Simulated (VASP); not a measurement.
# LiHf4Si4O16 (a cell with a defect) in VASP: a series of runs

The runs below take LiHf4Si4O16 (a cell with a defect) through single point, with PBE.

Program: VASP 6.6.1. These are calculated values, not measurements. Logs are shortened: lines on timing, memory, paths and dates and some standing lists are left out, and cuts for length are marked.

### Step 1. The cell of the first run

The cell holds a defect, 25 atoms: a = 6.647 Å, b = 6.647 Å, c = 6.015 Å, α = 90.00°, β = 90.00°, γ = 90.00°.

### Step 2. Single point, PBE

File INCAR:

```
PREC = Accurate ; ENCUT = 650
EDIFF = 1E-6 ; ISMEAR = -1
SIGMA = 0.01 ; LREAL = Auto
LASPH = True ; NELM = 120
ALGO = Normal ; ISIF = 2
LWAVE = False ; LCHARG = False
GGA = PE ; NELECT = 154.0
NBANDS = 96 ; GGA_COMPAT = False
ISYM = -1
```

File KPOINTS:

```
explicit points
1
Reciprocal
  0.25000000   0.25000000   0.25000000 1
```

File POSCAR:

```
LiHf4Si4O16
1.0
    6.6465279200      0.0000000000      0.0000000000
    0.0000000000      6.6465279200      0.0000000000
    0.0000000000      0.0000000000      6.0147349600
Hf Si O Li
4 4 16 1
Direct
   -0.0004125462     -0.0001080263     -0.0062800772
    0.4907917396      0.5071626931      0.5083259729
    0.0139275726      0.5121708719      0.2440755927
    0.4997027079      0.0011472155      0.7513991938
   -0.0058978162      0.4976760859      0.7473652671
    0.4858091381     -0.0087441143      0.2498053547
    0.0054210259     -0.0015143245      0.5001340907
    0.5042971368      0.4995062144     -0.0000857893
    0.0004528680      0.8188905644      0.3145975696
    0.4941091107      0.3171171513      0.8171292721
    0.1807318068      0.5084069518      0.5688061108
    0.6817157852      0.0137166354      0.0818647876
    0.3110123097     -0.0084568967      0.0632724472
    0.8124586348      0.4870385018      0.5624320976
    0.0078221292      0.1859200796      0.3195480786
    0.5103577448      0.6865760672      0.8229441585
    0.3208150219      0.5074466008      0.1812862923
    0.8150572848      0.0059285089      0.6753120507
   -0.0095788359      0.6845268770      0.9268780814
    0.4897363013      0.1815776620      0.4283769804
    0.0038084546      0.3160875912      0.9312940699
    0.4958682247      0.8135243040      0.4342495584
    0.1859628087     -0.0049829024      0.6818973782
    0.6881665217      0.4856367172      0.1822088600
    0.7389757568      0.2352113794      0.3095461417
```

Potentials or basis: VASP PAW PBE potentials, release 64 (Hf_pv, Si, O, Li_sv).

Command:

```console
cat potpaw_PBE.64/Hf_pv/POTCAR potpaw_PBE.64/Si/POTCAR potpaw_PBE.64/O/POTCAR potpaw_PBE.64/Li_sv/POTCAR > POTCAR
mpirun -np 1 vasp_std > vasp.out
```

OUTCAR:

```text
PREC = Accurate
   ENCUT = 650
   EDIFF = 1E-6
   ISMEAR = -1
   LREAL = Auto
   LASPH = True
   NELM = 120
   ISIF = 2
   GGA = PE
   NELECT = 154.0
   ISYM = -1

 ion  position               nearest neighbor table
   1  1.000  1.000  0.994-  13 2.11  21 2.14  19 2.14  12 2.18  23 2.25   9 2.27  18 2.27  15 2.32
                             7 2.97  25 3.01   7 3.05   3 3.58   4 3.63   4 3.63   3 3.72
   2  0.491  0.507  0.508-  22 2.08  11 2.09  14 2.17  20 2.22  16 2.24  10 2.25  17 2.27  24 2.36
                            25 2.72   8 2.96   8 3.06   3 3.55   4 3.59   4 3.67   3 3.82
   3  0.014  0.512  0.244-  17 2.07   9 2.08  24 2.20  15 2.22  19 2.23  11 2.25  21 2.29  14 2.34
                            25 2.62   5 2.99   5 3.03   2 3.55   1 3.58   1 3.72   2 3.82
   4  0.500  0.001  0.751-  23 2.13  16 2.14  10 2.14  18 2.15  13 2.26  22 2.28  20 2.28  12 2.33
                             6 3.00   6 3.02   2 3.59   1 3.63   1 3.63   2 3.67
   5  0.994  0.498  0.747-  21 1.64  11 1.64  14 1.64  19 1.65   3 2.99   3 3.03
   6  0.486  0.991  0.250-  13 1.62  22 1.62  12 1.65  20 1.66  25 2.36   4 3.00   4 3.02
   7  0.005  0.998  0.500-  23 1.62   9 1.63  18 1.65  15 1.65  25 2.63   1 2.97   1 3.05
   8  0.504  0.500  1.000-  17 1.64  16 1.64  10 1.64  24 1.64   2 2.96   2 3.06
   9  0.000  0.819  0.315-   7 1.63   3 2.08   1 2.27
  10  0.494  0.317  0.817-   8 1.64   4 2.14   2 2.25
  11  0.181  0.508  0.569-   5 1.64   2 2.09   3 2.25
  12  0.682  0.014  0.082-   6 1.65  25 2.05   1 2.18   4 2.33
  13  0.311  0.992  0.063-   6 1.62   1 2.11   4 2.26
  14  0.812  0.487  0.562-   5 1.64   2 2.17   3 2.34
  15  0.008  0.186  0.320-   7 1.65  25 1.82   3 2.22   1 2.32
  16  0.510  0.687  0.823-   8 1.64   4 2.14   2 2.24
  17  0.321  0.507  0.181-   8 1.64   3 2.07   2 2.27
  18  0.815  0.006  0.675-   7 1.65   4 2.15   1 2.27
  19  0.990  0.685  0.927-   5 1.65   1 2.14   3 2.23
  20  0.490  0.182  0.428-   6 1.66  25 1.84   2 2.22   4 2.28
  21  0.004  0.316  0.931-   5 1.64   1 2.14   3 2.29
  22  0.496  0.814  0.434-   6 1.62   2 2.08   4 2.28
  23  0.186  0.995  0.682-   7 1.62   4 2.13   1 2.25
  24  0.688  0.486  0.182-   8 1.64  25 1.86   3 2.20   2 2.36
  25  0.739  0.235  0.310-  15 1.82  20 1.84  24 1.86  12 2.05   6 2.36   3 2.62   7 2.63   2 2.72
                             1 3.01

IMPORTANT INFORMATION: All symmetrisations will be switched off!
NOSYMM: (Re-)initialisation of all symmetry stuff for point group C_1.

----------------------------------------------------------------------------------------

                                     Primitive cell

  volume of cell :     265.7089

  direct lattice vectors                    reciprocal lattice vectors
     6.646527920  0.000000000  0.000000000     0.150454495  0.000000000  0.000000000
[... 101 lines left out ...]
   NELECT =     154.0000    total number of electrons
   NUPDOWN=      -1.0000    fix difference up-down
   EMIN   =  10.00;   EMAX   =-10.00  energy-range for DOS
   EFERMI =   0.00;   METHOD = LEGACY
   ISMEAR =    -1;   SIGMA  =   0.01  broadening in eV -4-tet -1-fermi 0-gaus
   EFERMI_NEDOS =   21; number of points for ismear=-14 and -15
   IALGO  =     38    algorithm
   IMIX   =      4    mixing-type and parameters
     AMIX     =   0.40;   BMIX     =  1.00
     AMIX_MAG =   1.60;   BMIX_MAG =  1.00
  volume/ion in A,a.u.               =      10.63        71.72
  Fermi-wavevector in a.u.,A,eV,Ry     =   1.364938  2.579359 25.348423  1.863057
  Thomas-Fermi vector in A             =   2.491210
   LORBIT       =      0    0 simple, 1 ext, 2 COOP (PROOUT), +10 PAW based schemes
   GGA     = PE    functional components
   LHFCALC =     F    Hartree Fock is set to
   AEXX    =    0.0000 exact exchange contribution
   IVDW    =     0    specifies the selected vdW correction
   LEPSILON=     F    determine dielectric tensor
   LRPA    =     F    only Hartree local field effects (RPA)
 non-spin polarized calculation
  energy-cutoff  :      650.00
  volume of cell :      265.71
 maximum number of plane-waves:     10002
 NGX is ok and might be reduce to    56
   NGX = 27   NGY = 27   NGZ = 25

 number of electron     153.9999998 magnetization

 Free energy of the ion-electron system (eV)
  ---------------------------------------------------
  ext. energy  EPLUGINS =         0.00000000
  ---------------------------------------------------
  free energy    TOTEN  =      -226.01418859 eV

  energy without entropy =     -226.01418859  energy(sigma->0) =     -226.01418859

 E-fermi :   3.2289     XC(G=0): -10.9992

 val. band max:        2.9810309130   @ k =   0.2500   0.2500   0.2500
 cond. band min:       8.6440058929   @ k =   0.2500   0.2500   0.2500
 fundamental gap:      5.6629749799
 Fermi energy:         3.2289202870

 k-point     1 :       0.2500    0.2500    0.2500
  band No.  band energies     occupation
      1     -39.4760      2.00000
      2     -26.1684      2.00000
      3     -26.1521      2.00000
      4     -26.1231      2.00000
      5     -26.1131      2.00000
      6     -26.0964      2.00000
[... 81 lines left out ...]
     88      10.2263      0.00000
     89      10.3705      0.00000
 [bands above 89 left out]

------------------------ aborting loop because EDIFF is reached ----------------------------------------

  FORCE on cell =-STRESS in cart. coord.  units (eV):
  Direction    XX          YY          ZZ          XY          YZ          ZX
  --------------------------------------------------------------------------------------
  -------------------------------------------------------------------------------------
  Total       -5.7678762     -7.6094830     -9.9116945      0.2847760     -0.0416358      0.4609952
  in kB      -34.7792610    -45.8838207    -59.7657436      1.7171481     -0.2510566      2.7797188
  external PRESSURE =     -46.8096085 kB  Pullay stress =       0.0000000 kB

 VOLUME and BASIS-vectors are now :
 -----------------------------------------------------------------------------
  energy-cutoff  :      650.00
  volume of cell :      265.71
      direct lattice vectors                 reciprocal lattice vectors
     6.646527920  0.000000000  0.000000000     0.150454495  0.000000000  0.000000000
     0.000000000  6.646527920  0.000000000     0.000000000  0.150454495  0.000000000
     0.000000000  0.000000000  6.014734960     0.000000000  0.000000000  0.166258365

 POSITION                                       TOTAL-FORCE (eV/Angst)
 -----------------------------------------------------------------------------------
      6.64379      6.64581      5.97696         0.067689     -0.020709     -0.012759
      3.26206      3.37087      3.05745        -0.027668      0.038260      0.026271
      0.09257      3.40416      1.46805         0.044685      0.050976     -0.001862
      3.32129      0.00762      4.51947        -0.054187     -0.008392     -0.008415
      6.60733      3.30782      4.49520        -0.007540      0.012916     -0.003635
      3.22894      6.58841      1.50251        -0.040377     -0.014173      0.005352
[... 17 lines left out ...]
      4.57392      3.22780      1.09594         0.104630      0.047646      0.082176
      4.91162      1.56334      1.86184         0.003810     -0.023620     -0.095766
 -----------------------------------------------------------------------------------
    total drift:                                0.002636      0.007420     -0.002113

  FREE ENERGIE OF THE ION-ELECTRON SYSTEM (eV)
  ---------------------------------------------------
  free  energy   TOTEN  =      -226.0141885865 eV

  energy  without entropy=     -226.0141885865  energy(sigma->0) =     -226.01418859
```

OSZICAR:

```text
N       E                     dE             d eps       ncg     rms          rms(c)
DAV:   1     0.118470206043E+04    0.11847E+04   -0.96853E+04   192   0.189E+03
DAV:   2    -0.169553491922E+03   -0.13543E+04   -0.13144E+04   232   0.440E+02
DAV:   3    -0.255818551346E+03   -0.86265E+02   -0.85849E+02   224   0.106E+02
DAV:   4    -0.259202989287E+03   -0.33844E+01   -0.33783E+01   344   0.156E+01
DAV:   5    -0.259334555272E+03   -0.13157E+00   -0.13153E+00   264   0.229E+00    0.952E+01
DAV:   6    -0.226134839861E+03    0.33200E+02   -0.14537E+02   248   0.383E+01    0.781E+01
DAV:   7    -0.226070123627E+03    0.64716E-01   -0.96023E+00   240   0.101E+01    0.535E+01
DAV:   8    -0.226127661019E+03   -0.57537E-01   -0.16501E+00   240   0.510E+00    0.144E+01
DAV:   9    -0.226014484240E+03    0.11318E+00   -0.64228E-01   224   0.286E+00    0.354E+00
DAV:  10    -0.226013861894E+03    0.62235E-03   -0.33462E-02   232   0.735E-01    0.725E-01
DAV:  11    -0.226013854277E+03    0.76171E-05   -0.33502E-03   240   0.276E-01    0.326E-01
DAV:  12    -0.226014102237E+03   -0.24796E-03   -0.92861E-04   248   0.113E-01    0.107E-01
DAV:  13    -0.226014161425E+03   -0.59188E-04   -0.13715E-04   264   0.504E-02    0.121E-01
DAV:  14    -0.226014185708E+03   -0.24283E-04   -0.57774E-05   216   0.305E-02    0.132E-02
DAV:  15    -0.226014188255E+03   -0.25477E-05   -0.71051E-06   232   0.953E-03    0.289E-02
DAV:  16    -0.226014188586E+03   -0.33108E-06   -0.20896E-06   128   0.632E-03
   1 F= -.22601419E+03 E0= -.22601419E+03  d E =-.884632E-11
```

Run time: 74 s. Hardware: 1 thread of AMD EPYC 7R13 (Zen 3), shared host; peak memory 0.36 GiB.

What came out:

```
Free energy   : -226.0142 eV
Largest force : 0.201 eV/Å
```

Forces on the atoms (eV/Å):
```
Hf   0.068 -0.021 -0.013
Hf  -0.028  0.038  0.026
Hf   0.045  0.051 -0.002
Hf  -0.054 -0.008 -0.008
Si  -0.008  0.013 -0.004
Si  -0.040 -0.014  0.005
Si   0.014  0.013  0.009
Si   0.014  0.017  0.020
O   -0.005 -0.136 -0.133
O    0.006 -0.127 -0.129
O    0.139 -0.008 -0.134
O    0.099  0.005 -0.102
O   -0.125  0.003 -0.139
O   -0.118  0.014 -0.104
O   -0.007  0.102 -0.112
O   -0.012  0.114 -0.135
O   -0.141 -0.007  0.144
O   -0.105 -0.009  0.138
O    0.021  0.112  0.147
O    0.004  0.091  0.128
O   -0.006 -0.137  0.133
O    0.003 -0.138  0.138
O    0.125  0.012  0.139
O    0.105  0.048  0.082
Li   0.004 -0.024 -0.096
```

Levels at points of the mesh, in eV from the Fermi level:
```
           k point  band 75  band 76  band 77  band 78  band 79  band 80
(0.25, 0.25, 0.25)    -0.54    -0.46    -0.25     5.42     5.57     5.63
```

Caveat: the cell carries a net charge on a neutralising background, which shifts energy and pressure; the cell is charged against a uniform background, so pressure and absolute levels hang on convention; spin-orbit coupling is left out, which moves the levels of the heavy elements.

[end of part 1 of 2]
